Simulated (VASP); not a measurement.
## A VASP 6.6.1 single-point calculation on RbIO₃

INCAR

```
ISIF = 2
LWAVE = .FALSE.
LCHARG = .FALSE.
GGA = AM
LREAL = .FALSE.
IBRION = -1
PREC = Accurate
NBANDS = 25
LASPH = .TRUE.
EDIFF = 1E-7
NELM = 80
ENCUT = 520
ISMEAR = -1
NSW = 0
SIGMA = 0.02
```

KPOINTS

```
KPOINTS created by Atomic Simulation Environment
0
Gamma
6 6 6
0 0 0
```

POSCAR

```
Rb I  O
 1.0000000000000000
     3.2019061059655454    1.8486213521831345    2.6360561161495557
    -3.2019061059655454    1.8486213521831345    2.6360561161495557
     0.0000000000000000   -3.6972427044142075    2.6360561161159368
 Rb  I   O
   1   1   3
Cartesian
  0.0000000000000001 -0.0000000000246050  4.0589586730464546
  0.0000000000000000 -0.0000000000000427  0.0070504140129950
 -1.8143420600696827  1.0475108767724641  1.7860517112552712
  0.0000000000000000 -2.0950217535774094  1.7860517112362213
  1.8143420600696827  1.0475108767724641  1.7860517112552714
```

The recommended PBE PAW datasets give the neutral cell 34 valence electrons.

Command

```
mpirun -np 1 vasp_std
```

OSZICAR

```
N       E                     dE             d eps       ncg     rms          rms(c)
DAV:   1     0.200216581631E+03    0.20022E+03   -0.16698E+04  1600   0.122E+03
DAV:   2    -0.159737819089E+02   -0.21619E+03   -0.20846E+03  2241   0.264E+02
DAV:   3    -0.279495282932E+02   -0.11976E+02   -0.11917E+02  2247   0.639E+01
DAV:   4    -0.281822263135E+02   -0.23270E+00   -0.23257E+00  2380   0.729E+00
DAV:   5    -0.281846838738E+02   -0.24576E-02   -0.24575E-02  2089   0.636E-01    0.327E+01
DAV:   6    -0.226403719082E+02    0.55443E+01   -0.20013E+01  1679   0.276E+01    0.139E+01
DAV:   7    -0.225812560910E+02    0.59116E-01   -0.20057E+00  2002   0.808E+00    0.136E+01
DAV:   8    -0.225487919278E+02    0.32464E-01   -0.76974E-02  1958   0.182E+00    0.967E+00
DAV:   9    -0.225348677891E+02    0.13924E-01   -0.45337E-02  1912   0.159E+00    0.113E+00
DAV:  10    -0.225336328364E+02    0.12350E-02   -0.78187E-03  2002   0.535E-01    0.147E+00
DAV:  11    -0.225337808682E+02   -0.14803E-03   -0.10157E-03  1988   0.193E-01    0.730E-01
DAV:  12    -0.225338702725E+02   -0.89404E-04   -0.12084E-04  1923   0.682E-02    0.220E-01
DAV:  13    -0.225338618583E+02    0.84142E-05   -0.77284E-05  1944   0.613E-02    0.705E-02
DAV:  14    -0.225338622333E+02   -0.37499E-06   -0.99927E-06  2100   0.188E-02    0.430E-02
DAV:  15    -0.225338622739E+02   -0.40659E-07   -0.20737E-06  1800   0.104E-02    0.378E-02
DAV:  16    -0.225338624677E+02   -0.19373E-06   -0.21376E-07  2043   0.281E-03    0.211E-02
DAV:  17    -0.225338627105E+02   -0.24286E-06   -0.89348E-08  1250   0.193E-03    0.131E-03
DAV:  18    -0.225338626822E+02    0.28292E-07   -0.11828E-08   957   0.703E-04
   1 F= -.22533863E+02 E0= -.22533863E+02  d E =-.379129E-12
```

From OUTCAR

```
k-points           NKPTS =     32   k-points in BZ     NKDIM =     32   number of bands    NBANDS=     25

   NELECT =      34.0000    total number of electrons

   dimension x,y,z NGX =    36 NGY =   36 NGZ =   36
   dimension x,y,z NGXF=    72 NGYF=   72 NGZF=   72

  energy-cutoff  :      520.00
  volume of cell :       93.62
      direct lattice vectors                 reciprocal lattice vectors
     3.201906106  1.848621352  2.636056116     0.156156984  0.090157277  0.126451532
    -3.201906106  1.848621352  2.636056116    -0.156156984  0.090157277  0.126451532
     0.000000000 -3.697242704  2.636056116     0.000000000 -0.180314553  0.126451532

 k-points in reciprocal lattice and weights: KPOINTS created by Atomic Simulation Env
   0.00000000  0.00000000  0.00000000       0.005
   0.16666667 -0.00000000  0.00000000       0.028
   0.33333333  0.00000000  0.00000000       0.028
   0.50000000  0.00000000  0.00000000       0.014
   0.16666667  0.16666667  0.00000000       0.028
   0.33333333  0.16666667  0.00000000       0.056
   0.50000000  0.16666667  0.00000000       0.056
  -0.33333333  0.16666667  0.00000000       0.056
   ...

 E-fermi :   2.0406

 k-point     1 :       0.0000    0.0000    0.0000
  band No.  band energies     occupation
      1     -22.8948      2.00000
      2     -18.4682      2.00000
      3     -15.3475      2.00000
      4     -15.3475      2.00000
      5      -7.6694      2.00000
      6      -7.0426      2.00000
      7      -7.0205      2.00000
      8      -7.0205      2.00000
      9      -4.3704      2.00000
     10      -4.3704      2.00000
     11      -4.1712      2.00000
     12       0.0603      2.00000
     13       0.0603      2.00000
     14       0.3676      2.00000
     15       0.3676      2.00000
     16       0.3795      2.00000
     17       0.5394      2.00000
     18       7.1171      0.00000
     19       8.3843      0.00000
     20       8.3843      0.00000
     21       8.9959      0.00000
     22       8.9959      0.00000
     23       9.1213      0.00000
     24      10.5265      0.00000
     25      10.5415      0.00000

 k-point     2 :       0.1667   -0.0000    0.0000
  band No.  band energies     occupation
      1     -22.8919      2.00000
      2     -18.4369      2.00000
      3     -15.4058      2.00000
      4     -15.3456      2.00000
      5      -7.9243      2.00000
      6      -7.0646      2.00000
      7      -7.0100      2.00000
      8      -7.0022      2.00000
      9      -4.3665      2.00000
     10      -4.3597      2.00000
     11      -3.6291      2.00000
     12      -0.0359      2.00000
     13      -0.0265      2.00000
     14       0.1722      2.00000
     15       0.3457      2.00000
     16       0.5485      2.00000
     17       0.5564      2.00000
     18       7.2323      0.00000
     19       7.9434      0.00000
     20       8.2450      0.00000
     21       9.0394      0.00000
     22       9.1351      0.00000
     23       9.4022      0.00000
     24      10.2741      0.00000
     25      10.9413      0.00000

 ...

  Total        0.7871927      0.7871927      0.5661954      0.0000000      0.0000000      0.0000000
  in kB       13.4719096     13.4719096      9.6897928      0.0000000      0.0000000      0.0000000
  external PRESSURE =      12.2112040 kB  Pullay stress =       0.0000000 kB

 POSITION                                       TOTAL-FORCE (eV/Angst)
 -----------------------------------------------------------------------------------
      0.00000     -0.00000      4.05896        -0.000000      0.000000     -0.011848
      0.00000     -0.00000      0.00705        -0.000000     -0.000000      0.462631
     -1.81434      1.04751      1.78605         0.277322     -0.160112     -0.150261
      0.00000     -2.09502      1.78605        -0.000000      0.320224     -0.150261
      1.81434      1.04751      1.78605        -0.277322     -0.160112     -0.150261
 -----------------------------------------------------------------------------------
    total drift:                               -0.000000      0.000001      0.000694

  FREE ENERGIE OF THE ION-ELECTRON SYSTEM (eV)
  ---------------------------------------------------
  free  energy   TOTEN  =       -22.5338626822 eV

  energy  without entropy=      -22.5338626822  energy(sigma->0) =      -22.53386268
```

It converged. Results: gap between bands v and c on the k mesh 2.85 eV; least direct gap on the k mesh 2.85 eV; pressure 1.2 GPa; largest force 0.46 eV/Å. Band v is the last that the valence electrons fill when counted band by band, and c is the next.

On sound settings PBE gives a gap of 2.87 eV on its mesh and a pressure of 3.2 GPa for the intended cell.

The run took about 76 s on one core of a shared host (Intel Xeon Platinum 8488C) and held 0.25 GiB at most.
